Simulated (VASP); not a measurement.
# Tb3YPb (Pm-3m) in VASP: further runs

The runs below take Tb3YPb through relaxation of cell and atoms, with PBE.

Everything below comes from runs of VASP 6.6.1. Logs are shortened: lines on timing, memory, paths and dates and some standing lists are left out, and cuts for length are marked.

## 1. The cell of the first run

Symmetry: Pm-3m, No. 221, cubic system. Conventional cell: a = 4.926 Å, b = 4.926 Å, c = 4.926 Å, α = 90.00°, β = 90.00°, γ = 90.00°. Tb (site symmetry 4/mmm) has 2 Pb at 2.46 Å within 3.3 Å. Within 4.6 Å of Y (site symmetry m-3m) lie 12 Tb at 3.48 Å and 8 Pb at 4.27 Å. Pb (site symmetry m-3m) has 6 Tb at 2.46 Å within 3.3 Å.

The cell was generated, and may not be a known phase.

## 2. Relaxation of cell and atoms, PBE

Contents of INCAR:

```
ALGO     = Normal         # electronic algorithm
EDIFF    = 1E-7           # SCF threshold, eV
EDIFFG   = -0.08          # ionic threshold
ENCUT    = 500            # plane-wave cutoff, eV
GGA      = PE             # functional
GGA_COMPAT= F            
IBRION   = 2              # ionic algorithm
ISIF     = 3              # what is computed and relaxed
ISMEAR   = 0              # smearing method
LASPH    = T              # aspherical terms in the spheres
LCHARG   = F              # write CHGCAR
LMAXMIX  = 6              # l up to which the mixer works
LREAL    = F              # projectors in reciprocal space
LWAVE    = F              # write WAVECAR
NELM     = 200            # most SCF steps
NELMIN   = 4            
NSW      = 36             # ionic steps
PREC     = Accurate       # precision mode
SIGMA    = 0.2            # smearing width, eV
```

Contents of KPOINTS:

```
k-points
0
Gamma
  3 3 3
```

Contents of POSCAR:

```
Tb3YPb
1.0
    4.9263984500      0.0000000000      0.0000000000
    0.0000000000      4.9263984500      0.0000000000
    0.0000000000      0.0000000000      4.9263984500
Tb Y Pb
3 1 1
Direct
    0.5000000000      0.0000000000      0.0000000000
    0.0000000000      0.5000000000      0.0000000000
    0.0000000000      0.0000000000      0.5000000000
    0.5000000000      0.5000000000      0.5000000000
    0.0000000000      0.0000000000      0.0000000000
```

Potentials or basis: VASP PAW PBE potentials, release 64 (Tb_3, Y_sv, Pb_d), 4f in core.

Started as:

```
> cat potpaw_PBE.64/Tb_3/POTCAR potpaw_PBE.64/Y_sv/POTCAR potpaw_PBE.64/Pb_d/POTCAR > POTCAR
> mpirun -np 1 vasp_std > vasp.out
```

OUTCAR:

```text
EDIFF = 1E-7
   EDIFFG = -0.08
   ENCUT = 500
   GGA = PE
   IBRION = 2
   ISIF = 3
   ISMEAR = 0
   LASPH = T
   LREAL = F
   NELM = 200
   NELMIN = 4
   NSW = 36
   PREC = Accurate

 ion  position               nearest neighbor table
   1  0.500  0.000  0.000-   5 2.46   5 2.46   4 3.48   2 3.48   3 3.48   4 3.48   2 3.48   4 3.48
                             4 3.48   2 3.48   3 3.48   3 3.48   3 3.48   2 3.48
   2  0.000  0.500  0.000-   5 2.46   5 2.46   4 3.48   1 3.48   3 3.48   4 3.48   1 3.48   3 3.48
                             3 3.48   3 3.48   1 3.48   4 3.48   4 3.48   1 3.48
   3  0.000  0.000  0.500-   5 2.46   5 2.46   4 3.48   1 3.48   1 3.48   2 3.48   2 3.48   2 3.48
                             4 3.48   2 3.48   1 3.48   4 3.48   1 3.48   4 3.48
   4  0.500  0.500  0.500-   1 3.48   2 3.48   3 3.48   1 3.48   2 3.48   1 3.48   3 3.48   1 3.48
                             2 3.48   3 3.48   2 3.48   3 3.48
   5  0.000  0.000  0.000-   1 2.46   2 2.46   3 2.46   3 2.46   2 2.46   1 2.46

  LATTYP: Found a simple cubic cell.
 ALAT       =     4.9263984500

  Lattice vectors:

 A1 = (   4.9263984500,   0.0000000000,   0.0000000000)
 A2 = (   0.0000000000,   4.9263984500,   0.0000000000)
 A3 = (   0.0000000000,   0.0000000000,   4.9263984500)

Analysis of symmetry for initial positions (statically):
=====================================================================
 Subroutine PRICEL returns:
 Original cell was already a primitive cell.

 Routine SETGRP: Setting up the symmetry group for a
 simple cubic supercell.

 Subroutine GETGRP returns: Found 48 space group operations
 (whereof 48 operations were pure point group operations)
 out of a pool of 48 trial point group operations.

The static configuration has the point symmetry O_h .

Analysis of symmetry for dynamics (positions and initial velocities):
=====================================================================
 Subroutine PRICEL returns:
 Original cell was already a primitive cell.

 Routine SETGRP: Setting up the symmetry group for a
 simple cubic supercell.

 Subroutine GETGRP returns: Found 48 space group operations
 (whereof 48 operations were pure point group operations)
 out of a pool of 48 trial point group operations.

The dynamic configuration has the point symmetry O_h .

 Subroutine INISYM returns: Found 48 space group operations
 (whereof 48 operations are pure point group operations),
 and found     1 'primitive' translations

----------------------------------------------------------------------------------------

                                     Primitive cell

  volume of cell :     119.5607

  direct lattice vectors                    reciprocal lattice vectors
     4.926398450  0.000000000  0.000000000     0.202988047  0.000000000  0.000000000
     0.000000000  4.926398450  0.000000000     0.000000000  0.202988047  0.000000000
     0.000000000  0.000000000  4.926398450     0.000000000  0.000000000  0.202988047

  length of vectors
     4.926398450  4.926398450  4.926398450     0.202988047  0.202988047  0.202988047

  position of ions in fractional coordinates (direct lattice)
     0.500000000  0.000000000  0.000000000
     0.000000000  0.500000000  0.000000000
     0.000000000  0.000000000  0.500000000
     0.500000000  0.500000000  0.500000000
     0.000000000  0.000000000  0.000000000

  ion indices of the primitive-cell ions
   primitive index   ion index
                 1           1
                 2           2
                 3           3
                 4           4
                 5           5

----------------------------------------------------------------------------------------

 KPOINTS: k-points

Automatic generation of k-mesh.
 Grid dimensions read from file:
 generate k-points for:    3    3    3

 Generating k-lattice:

  Cartesian coordinates                     Fractional coordinates (reciprocal lattice)
     0.067662682  0.000000000  0.000000000     0.333333333  0.000000000  0.000000000
     0.000000000  0.067662682  0.000000000     0.000000000  0.333333333  0.000000000
     0.000000000  0.000000000  0.067662682     0.000000000  0.000000000  0.333333333

  Length of vectors
     0.067662682  0.067662682  0.067662682

  Shift w.r.t. Gamma in fractional coordinates (k-lattice)
     0.000000000  0.000000000  0.000000000

 Subroutine IBZKPT returns following result:
 ===========================================

 Found      4 irreducible k-points:

 Following reciprocal coordinates:
            Coordinates               Weight
  0.000000  0.000000  0.000000      1.000000
  0.333333  0.000000  0.000000      6.000000
  0.333333  0.333333  0.000000     12.000000
  0.333333  0.333333  0.333333      8.000000
   k-points           NKPTS =      4   k-points in BZ     NKDIM =      4   number of bands    NBANDS=     31
   number of dos      NEDOS =    301   number of ions     NIONS =      5
   total plane-waves  NPLWV =  46656
   dimension x,y,z NGX =    36 NGY =   36 NGZ =   36
   dimension x,y,z NGXF=    72 NGYF=   72 NGZF=   72
   ions per type =               3   1   1
   NGX,Y,Z   is equivalent  to a cutoff of  12.15, 12.15, 12.15 a.u.
   NGXF,Y,Z  is equivalent  to a cutoff of  24.30, 24.30, 24.30 a.u.
 SYSTEM =  unknown system
   PREC   = accura    normal or accurate (medium, high low for compatibility)
   ISTART =      0    job   : 0-new  1-cont  2-samecut
   ICHARG =      2    charge: 1-file 2-atom 10-const
   ISPIN  =      1    spin polarized calculation?
   LNONCOLLINEAR =      F non collinear calculations
   LSORBIT =      F    spin-orbit coupling
   LASPH  =      T    aspherical Exc in radial PAW
   ENCUT  =  500.0 eV  36.75 Ry    6.06 a.u.   8.98  8.98  8.98*2*pi/ulx,y,z
   NELM   =    200;   NELMIN=  4; NELMDL= -5     # of ELM steps
   EDIFF  = 0.1E-06   stopping-criterion for ELM
   LREAL  =      F    real-space projection
   EDIFFG = -.8E-01   stopping-criterion for IOM
   NSW    =     36    number of steps for IOM
   IBRION =      2    ionic relax: 0-MD 1-quasi-New 2-CG
   NFREE  =      1    steps in history (QN), initial steepest desc. (CG)
   ISIF   =      3    stress and relaxation
   ISYM   =      2    0-nonsym 1-usesym 2-fastsym
   POTIM  = 0.5000    time-step for ionic-motion
   TEBEG  =    0.0;   TEEND  =   0.0 temperature during run
   PSTRESS=    0.0 pullay stress
   NELECT =      52.0000    total number of electrons
   NUPDOWN=      -1.0000    fix difference up-down
   EMIN   =  10.00;   EMAX   =-10.00  energy-range for DOS
   EFERMI =   0.00;   METHOD = LEGACY
   ISMEAR =     0;   SIGMA  =   0.20  broadening in eV -4-tet -1-fermi 0-gaus
   EFERMI_NEDOS =   21; number of points for ismear=-14 and -15
   IALGO  =     38    algorithm
   IMIX   =      4    mixing-type and parameters
     AMIX     =   0.40;   BMIX     =  1.00
     AMIX_MAG =   1.60;   BMIX_MAG =  1.00
  volume/ion in A,a.u.               =      23.91       161.37
  Fermi-wavevector in a.u.,A,eV,Ry     =   1.240356  2.343933 20.932338  1.538483
  Thomas-Fermi vector in A             =   2.374800
   LORBIT       =      0    0 simple, 1 ext, 2 COOP (PROOUT), +10 PAW based schemes
   GGA     = PE    functional components
   LHFCALC =     F    Hartree Fock is set to
   AEXX    =    0.0000 exact exchange contribution
   IVDW    =     0    specifies the selected vdW correction
   LEPSILON=     F    determine dielectric tensor
   LRPA    =     F    only Hartree local field effects (RPA)
 conjugate gradient relaxation of ions
 non-spin polarized calculation
 Gauss-broadening in eV      SIGMA  =   0.20
  energy-cutoff  :      500.00
  volume of cell :      119.56
 maximum number of plane-waves:      3058
 NGX is ok and might be reduce to    36
   NGX = 17   NGY = 17   NGZ = 17

--------------------------------------- Ionic step        1  -------------------------------------------

 number of electron      51.9999989 magnetization

 Free energy of the ion-electron system (eV)
  ---------------------------------------------------
  ext. energy  EPLUGINS =         0.00000000
  ---------------------------------------------------
  free energy    TOTEN  =       -13.45208992 eV

  energy without entropy =      -13.32021113  energy(sigma->0) =      -13.38615052

 E-fermi :   5.9048     XC(G=0): -10.9479

 val. band max:        5.7778038334   @ k =   0.3333   0.3333   0.3333
 cond. band min:       6.0056065105   @ k =   0.3333   0.3333   0.0000
 fundamental gap:      0.2278026772
 Fermi energy:         5.9048013228

 k-point     1 :       0.0000    0.0000    0.0000
  band No.  band energies     occupation
      1     -36.6647      2.00000
      2     -17.1092      2.00000
      3     -17.1092      2.00000
      4     -17.1092      2.00000
      5     -16.7013      2.00000
      6     -16.7013      2.00000
[... 23 lines left out ...]
     30       7.7020      0.00000
     31       7.7020      0.00000
[... 200 lines left out ...]
 POSITION                                       TOTAL-FORCE (eV/Angst)
 -----------------------------------------------------------------------------------
      2.92245     -0.00000      0.00000         0.000000      0.000000      0.000000
     -0.00000      2.92245      0.00000         0.000000      0.000000      0.000000
     -0.00000     -0.00000      2.92245         0.000000      0.000000      0.000000
      2.92245      2.92245      2.92245        -0.000000     -0.000000      0.000000
      0.00000      0.00000      0.00000         0.000000      0.000000      0.000000
 -----------------------------------------------------------------------------------
    total drift:                                0.000000      0.000000     -0.000000

  FREE ENERGIE OF THE ION-ELECTRON SYSTEM (eV)
  ---------------------------------------------------
  free  energy   TOTEN  =       -21.8627744506 eV

  energy  without entropy=      -21.6622032144  energy(sigma->0) =      -21.76248883

--------------------------------------- Ionic step        4  -------------------------------------------

 number of electron      52.0000006 magnetization

 Free energy of the ion-electron system (eV)
  ---------------------------------------------------
  ext. energy  EPLUGINS =         0.00000000
  ---------------------------------------------------
  free energy    TOTEN  =       -21.86740941 eV

  energy without entropy =      -21.66804884  energy(sigma->0) =      -21.76772913

 E-fermi :   2.7454     XC(G=0):  -8.8416

 val. band max:        2.6234069627   @ k =   0.3333   0.0000   0.0000
 cond. band min:       2.7525178762   @ k =   0.3333   0.3333   0.0000
 fundamental gap:      0.1291109136
 Fermi energy:         2.7454023597

 k-point     1 :       0.0000    0.0000    0.0000
  band No.  band energies     occupation
      1     -41.3791      2.00000
      2     -21.2606      2.00000
      3     -21.2606      2.00000
      4     -21.2606      2.00000
      5     -20.5375      2.00000
      6     -20.5375      2.00000
[... 23 lines left out ...]
     30       4.0327      0.00000
     31       4.0327      0.00000
[... 113 lines left out ...]
 VOLUME and BASIS-vectors are now :
 -----------------------------------------------------------------------------
  energy-cutoff  :      500.00
  volume of cell :      197.80
      direct lattice vectors                 reciprocal lattice vectors
     5.826526305 -0.000000000  0.000000000     0.171628848  0.000000000  0.000000000
    -0.000000000  5.826526305  0.000000000     0.000000000  0.171628848  0.000000000
    -0.000000000 -0.000000000  5.826526305    -0.000000000 -0.000000000  0.171628848

 POSITION                                       TOTAL-FORCE (eV/Angst)
 -----------------------------------------------------------------------------------
      2.91326     -0.00000      0.00000         0.000000      0.000000      0.000000
     -0.00000      2.91326      0.00000         0.000000      0.000000      0.000000
     -0.00000     -0.00000      2.91326         0.000000     -0.000000      0.000000
      2.91326      2.91326      2.91326        -0.000000     -0.000000      0.000000
      0.00000      0.00000      0.00000         0.000000      0.000000      0.000000
 -----------------------------------------------------------------------------------
    total drift:                                0.000000      0.000000     -0.000000

  FREE ENERGIE OF THE ION-ELECTRON SYSTEM (eV)
  ---------------------------------------------------
  free  energy   TOTEN  =       -21.8674094078 eV

  energy  without entropy=      -21.6680488429  energy(sigma->0) =      -21.76772913

 reached required accuracy - stopping structural energy minimisation
```

Run time: 1.7 min. Hardware: 1 thread of Intel Xeon Platinum 8488C (Sapphire Rapids), shared host; peak memory 0.22 GiB.

Results:

```yaml
Free_energy: -21.8674 eV
Relaxed_volume: 39.56 Å³/atom
Relaxed_cell: a = 5.827 Å, b = 5.827 Å, c = 5.827 Å, α = 90.00°, β = 90.00°, γ = 90.00°
Space_group_after_relaxing_to_0.1_Å: Pm-3m (No. 221)
Energy_gained_by_relaxing: 1683.1 meV/atom
Ionic_steps: 4
Pressure_after_relaxing: -0.2 GPa
Band_gap_on_the_k_mesh: zero (bands 26 and 27 overlap by 0.46 eV)
```

Step by step:
```tsv
step	energy change (eV)	largest force (eV/Å)	pressure (GPa)	volume (Å³)
1	0.0000	0.0000	51.38	119.56
2	-4.7569	0.0000	-7.01	307.41
3	-8.4107	0.0000	-0.58	199.68
4	-8.4153	0.0000	-0.20	197.80
```

Final structure:
```cif
data_structure
_symmetry_space_group_name_H-M 'P 1'
_symmetry_Int_Tables_number 1
_cell_length_a 5.8265
_cell_length_b 5.8265
_cell_length_c 5.8265
_cell_angle_alpha 90.000
_cell_angle_beta 90.000
_cell_angle_gamma 90.000
_cell_volume 197.80
loop_
_atom_site_label
_atom_site_type_symbol
_atom_site_fract_x
_atom_site_fract_y
_atom_site_fract_z
_atom_site_occupancy
Tb1 Tb 0.50000 0.00000 0.00000 1
Tb2 Tb 0.00000 0.50000 0.00000 1
Tb3 Tb 0.00000 0.00000 0.50000 1
Y1 Y 0.50000 0.50000 0.50000 1
Pb1 Pb 0.00000 0.00000 0.00000 1
```

Levels at points of the mesh, in eV from the Fermi level:
```
           k point  band 24  band 25  band 26  band 27  band 28  band 29
(0.00, 0.00, 0.00)    -0.61    -0.61    -0.45    -0.45    -0.45     1.29
```

Caveat: the k points lie up to 0.36 Å⁻¹ apart in the final cell; the volume moved by over 15 % at a fixed basis, so the end points are rough; spin-orbit coupling is left out, which moves the levels of the heavy elements; the 4f electrons are frozen in the core, so they carry no moment and show no levels.

## 3. Relaxation of cell and atoms, PBE

This run uses another cell than the first one, of 26.23 Å³/atom.

Contents of INCAR:

```
  PREC = Accurate
  ENCUT = 500
  EDIFF = 1E-7
  ISMEAR = 0
  SIGMA = 0.2
  LREAL = False
  LASPH = True
  NELM = 200
  ALGO = Normal
  ISIF = 3
  LWAVE = False
  LCHARG = False
  GGA = PE
  IBRION = 2
  NSW = 36
  EDIFFG = -0.08
  GGA_COMPAT = False
  NELMIN = 4
  LMAXMIX = 6
```

Contents of KPOINTS:

```
regular mesh
0
Gamma
  3 3 3
```

Contents of POSCAR:

```
Tb3YPb
1.0
    5.0807927500      0.0000000000      0.0000000000
    0.0000000000      5.0807927500      0.0000000000
    0.0000000000      0.0000000000      5.0807927500
Tb Y Pb
3 1 1
Direct
    0.0000000000      0.5000000000      0.5000000000
    0.5000000000      0.0000000000      0.5000000000
    0.5000000000      0.5000000000      0.0000000000
    0.5000000000      0.5000000000      0.5000000000
    0.0000000000      0.0000000000      0.0000000000
```

Potentials or basis: VASP PAW PBE potentials, release 64 (Tb_3, Y_sv, Pb_d), 4f in core.

Started as:

```
> cat potpaw_PBE.64/Tb_3/POTCAR potpaw_PBE.64/Y_sv/POTCAR potpaw_PBE.64/Pb_d/POTCAR > POTCAR
> mpirun -np 1 vasp_std > vasp.out
```

Wall time 95 s (1 thread of Intel Xeon Platinum 8488C (Sapphire Rapids), shared host); peak memory 0.26 GiB.

Results (log left out):

```
Free energy                           : -19.9734 eV
Relaxed volume                        : 35.05 Å³/atom
Relaxed cell                          : a = 5.596 Å, b = 5.596 Å, c = 5.596 Å, α = 90.00°, β = 90.00°, γ = 90.00°
Space group after relaxing (to 0.1 Å) : Pm-3m (No. 221)
Energy gained by relaxing             : 242.0 meV/atom
Ionic steps                           : 3
Pressure after relaxing               : 0.3 GPa
Band gap on the k mesh                : zero (bands 26 and 27 overlap by 0.15 eV)
```

The path:
```
step  energy change (eV)  largest force (eV/Å)  pressure (GPa)  volume (Å³)
   1              0.0000                0.0000           12.01       131.16
   2             -1.2017                0.0000            0.59       172.15
   3             -1.2101                0.0000            0.28       175.25
```

Final structure:
```yaml
crystal:
  lattice:
    - [5.59615, 0.00000, 0.00000]
    - [0.00000, 5.59615, 0.00000]
    - [0.00000, 0.00000, 5.59615]
  atoms:
    - { symbol: Tb, position: [0.00000, 0.50000, 0.50000] }
    - { symbol: Tb, position: [0.50000, 0.00000, 0.50000] }
    - { symbol: Tb, position: [0.50000, 0.50000, 0.00000] }
    - { symbol: Y, position: [0.50000, 0.50000, 0.50000] }
    - { symbol: Pb, position: [0.00000, 0.00000, 0.00000] }
```

Levels at points of the mesh, in eV from the Fermi level:
```
           k point  band 24  band 25  band 26  band 27  band 28  band 29
(0.00, 0.00, 0.00)    -1.00    -1.00    -0.16    -0.16    -0.16     0.03
```

Caveat: the k points lie up to 0.37 Å⁻¹ apart in the final cell; the volume moved by over 15 % at a fixed basis, so the end points are rough; spin-orbit coupling is left out, which moves the levels of the heavy elements; the 4f electrons are frozen in the core, so they carry no moment and show no levels.

(Part 1 of 2 ends here.)

The gap in the log of VASP goes by the Fermi energy; the results here count the filled bands.